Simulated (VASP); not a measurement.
# TiPd (Pm-3m) in VASP: notebook, part 2 of 3

VASP 6.6.1. The steps go on from the part before.

### Step 4. Single point, PBEsol

This run uses another cell than the first one, of 16.72 Å³/atom, 1.040 times its volume.

Input file INCAR:

```
SYSTEM = TiPd
PREC = Accurate ; ENCUT = 520
EDIFF = 1E-7 ; ISMEAR = -1
SIGMA = 0.1 ; LREAL = .FALSE.
LASPH = .TRUE. ; NELM = 60
ALGO = Normal ; ISIF = 2
LWAVE = .FALSE. ; LCHARG = .FALSE.
GGA = PS ; NBANDS = 18
```

Input file KPOINTS:

```
Automatic mesh
0
G
  9 9 9
  0 0 0
```

Input file POSCAR:

```
TiPd
1.0
    3.2218469041      0.0000000000      0.0000000000
    0.0000000000      3.2218469041      0.0000000000
    0.0000000000      0.0000000000      3.2218469041
Ti Pd
1 1
Direct
    0.5000000000      0.5000000000      0.5000000000
    0.0000000000      0.0000000000      0.0000000000
```

Potentials or basis: VASP PAW PBE potentials, release 64 (Ti_sv, Pd).

Command:

```console
cat potpaw_PBE.64/Ti_sv/POTCAR potpaw_PBE.64/Pd/POTCAR > POTCAR
mpirun -np 1 vasp_std > vasp.out
```

OUTCAR:

```text
SYSTEM = TiPd
   PREC = Accurate
   ENCUT = 520
   EDIFF = 1E-7
   ISMEAR = -1
   LREAL = .FALSE.
   LASPH = .TRUE.
   NELM = 60
   ISIF = 2
   GGA = PS

 ion  position               nearest neighbor table
   1  0.500  0.500  0.500-   2 2.79   2 2.79   2 2.79   2 2.79   2 2.79   2 2.79   2 2.79   2 2.79

   2  0.000  0.000  0.000-   1 2.79   1 2.79   1 2.79   1 2.79   1 2.79   1 2.79   1 2.79   1 2.79

  LATTYP: Found a simple cubic cell.
 ALAT       =     3.2218469041

  Lattice vectors:

 A1 = (   3.2218469041,   0.0000000000,   0.0000000000)
 A2 = (   0.0000000000,   3.2218469041,   0.0000000000)
 A3 = (   0.0000000000,   0.0000000000,   3.2218469041)

Analysis of symmetry for initial positions (statically):
=====================================================================
 Subroutine PRICEL returns:
 Original cell was already a primitive cell.

 Routine SETGRP: Setting up the symmetry group for a
 simple cubic supercell.

 Subroutine GETGRP returns: Found 48 space group operations
[... 9 lines left out ...]

 Routine SETGRP: Setting up the symmetry group for a
 simple cubic supercell.

 Subroutine GETGRP returns: Found 48 space group operations
[... 11 lines left out ...]
                                     Primitive cell

  volume of cell :      33.4437

  direct lattice vectors                    reciprocal lattice vectors
     3.221846904  0.000000000  0.000000000     0.310380980  0.000000000  0.000000000
     0.000000000  3.221846904  0.000000000     0.000000000  0.310380980  0.000000000
     0.000000000  0.000000000  3.221846904     0.000000000  0.000000000  0.310380980

  length of vectors
     3.221846904  3.221846904  3.221846904     0.310380980  0.310380980  0.310380980

  position of ions in fractional coordinates (direct lattice)
     0.500000000  0.500000000  0.500000000
     0.000000000  0.000000000  0.000000000

  ion indices of the primitive-cell ions
   primitive index   ion index
                 1           1
[... 80 lines left out ...]
   ISYM   =      2    0-nonsym 1-usesym 2-fastsym
   POTIM  = 0.5000    time-step for ionic-motion
   TEBEG  =    0.0;   TEEND  =   0.0 temperature during run
   PSTRESS=    0.0 pullay stress
   NELECT =      22.0000    total number of electrons
   NUPDOWN=      -1.0000    fix difference up-down
   EMIN   =  10.00;   EMAX   =-10.00  energy-range for DOS
   EFERMI =   0.00;   METHOD = LEGACY
   ISMEAR =    -1;   SIGMA  =   0.10  broadening in eV -4-tet -1-fermi 0-gaus
   EFERMI_NEDOS =   21; number of points for ismear=-14 and -15
   IALGO  =     38    algorithm
   IMIX   =      4    mixing-type and parameters
     AMIX     =   0.40;   BMIX     =  1.00
     AMIX_MAG =   1.60;   BMIX_MAG =  1.00
  volume/ion in A,a.u.               =      16.72       112.84
  Fermi-wavevector in a.u.,A,eV,Ry     =   1.423784  2.690562 27.581205  2.027161
  Thomas-Fermi vector in A             =   2.544345
   LORBIT       =      0    0 simple, 1 ext, 2 COOP (PROOUT), +10 PAW based schemes
   GGA     = PS    functional components
   LHFCALC =     F    Hartree Fock is set to
   AEXX    =    0.0000 exact exchange contribution
   IVDW    =     0    specifies the selected vdW correction
   LEPSILON=     F    determine dielectric tensor
   LRPA    =     F    only Hartree local field effects (RPA)
 non-spin polarized calculation
  energy-cutoff  :      520.00
  volume of cell :       33.44
 maximum number of plane-waves:       922
 NGX is ok and might be reduce to    24
   NGX = 11   NGY = 11   NGZ = 11

 number of electron      21.9999989 magnetization

 Free energy of the ion-electron system (eV)
  ---------------------------------------------------
  ext. energy  EPLUGINS =         0.00000000
  ---------------------------------------------------
  free energy    TOTEN  =       -15.20180870 eV

  energy without entropy =      -15.09002797  energy(sigma->0) =      -15.14591833

 E-fermi :   8.9739     XC(G=0): -12.2301

 val. band max:        8.9713144017   @ k =   0.4444   0.2222   0.0000
 cond. band min:       8.9905508271   @ k =   0.3333   0.3333   0.1111
 fundamental gap:      0.0192364254
 Fermi energy:         8.9738582840

 k-point     1 :       0.0000    0.0000    0.0000
  band No.  band energies     occupation
      1     -48.4029      2.00000
      2     -24.6548      2.00000
      3     -24.6548      2.00000
      4     -24.6548      2.00000
      5       1.8443      2.00000
      6       4.1309      2.00000
[... 481 lines left out ...]
      5       4.2355      2.00000
      6       4.5360      2.00000
[... 10 lines left out ...]
     17      16.5691      0.00000
     18      18.0787      0.00000

 [... further k-points ...]
[... 5 lines left out ...]
  --------------------------------------------------------------------------------------
  -------------------------------------------------------------------------------------
  Total       -2.4524476     -2.4524476     -2.4524476      0.0000000      0.0000000     -0.0000000
  in kB     -117.4885686   -117.4885686   -117.4885686      0.0000000      0.0000000     -0.0000000
  external PRESSURE =    -117.4885686 kB  Pullay stress =       0.0000000 kB

 VOLUME and BASIS-vectors are now :
 -----------------------------------------------------------------------------
  energy-cutoff  :      520.00
  volume of cell :       33.44
      direct lattice vectors                 reciprocal lattice vectors
     3.221846904  0.000000000  0.000000000     0.310380980  0.000000000  0.000000000
     0.000000000  3.221846904  0.000000000     0.000000000  0.310380980  0.000000000
     0.000000000  0.000000000  3.221846904     0.000000000  0.000000000  0.310380980

 POSITION                                       TOTAL-FORCE (eV/Angst)
 -----------------------------------------------------------------------------------
      1.61092      1.61092      1.61092         0.000000      0.000000      0.000000
      0.00000      0.00000      0.00000         0.000000      0.000000      0.000000
 -----------------------------------------------------------------------------------
    total drift:                                0.000000      0.000000     -0.000000

  FREE ENERGIE OF THE ION-ELECTRON SYSTEM (eV)
  ---------------------------------------------------
  free  energy   TOTEN  =       -15.2018086969 eV

  energy  without entropy=      -15.0900279705  energy(sigma->0) =      -15.14591833
```

OSZICAR:

```text
N       E                     dE             d eps       ncg     rms          rms(c)
DAV:   1     0.188608793698E+03    0.18861E+03   -0.11233E+04  1260   0.138E+03
DAV:   2    -0.378309770645E+01   -0.19239E+03   -0.18676E+03  1320   0.362E+02
DAV:   3    -0.171026677549E+02   -0.13320E+02   -0.13162E+02  1922   0.871E+01
DAV:   4    -0.177169473251E+02   -0.61428E+00   -0.60885E+00  1526   0.147E+01
DAV:   5    -0.177340091810E+02   -0.17062E-01   -0.17054E-01  1492   0.244E+00    0.108E+01
DAV:   6    -0.160040072342E+02    0.17300E+01   -0.15274E+01  1336   0.336E+01    0.887E+00
DAV:   7    -0.154762103578E+02    0.52780E+00   -0.10120E+01  1350   0.244E+01    0.365E+00
DAV:   8    -0.152054712404E+02    0.27074E+00   -0.81837E-01  1374   0.810E+00    0.948E-01
DAV:   9    -0.152073063403E+02   -0.18351E-02   -0.10546E-01  1422   0.262E+00    0.739E-01
DAV:  10    -0.152020677120E+02    0.52386E-02   -0.26497E-02  1376   0.147E+00    0.163E-01
DAV:  11    -0.152018932933E+02    0.17442E-03   -0.11182E-03  1394   0.258E-01    0.940E-02
DAV:  12    -0.152018172026E+02    0.76091E-04   -0.31260E-04  1338   0.169E-01    0.226E-02
DAV:  13    -0.152018090277E+02    0.81748E-05   -0.23669E-05  1414   0.348E-02    0.909E-03
DAV:  14    -0.152018090634E+02   -0.35644E-07   -0.51330E-06  1450   0.147E-02    0.511E-03
DAV:  15    -0.152018086898E+02    0.37354E-06   -0.11121E-06  1334   0.110E-02    0.362E-04
DAV:  16    -0.152018086969E+02   -0.71182E-08   -0.19383E-08   686   0.135E-03
   1 F= -.15201809E+02 E0= -.15145918E+02  d E =-.111781E+00
```

Run time: 11 s. Hardware: 1 thread of Intel Xeon 6975P-C, shared host; peak memory 0.15 GiB.

Results:

* Free energy: -15.2018 eV
* Pressure: -11.7 GPa
* Band gap on the k mesh: zero (band 11 reaches 9.39 eV, above the bottom of band 12 at 7.79 eV)

Levels at points of the mesh, in eV from the Fermi level:
```csv
k point,band 9,band 10,band 11,band 12,band 13,band 14
"(0.00, 0.00, 0.00)",-2.89,-2.89,0.42,0.42,2.00,2.00
```

Caveat: the PAW data sets were made with another functional, which shifts forces and pressure a little.

(Continued in part 3 of 3.)
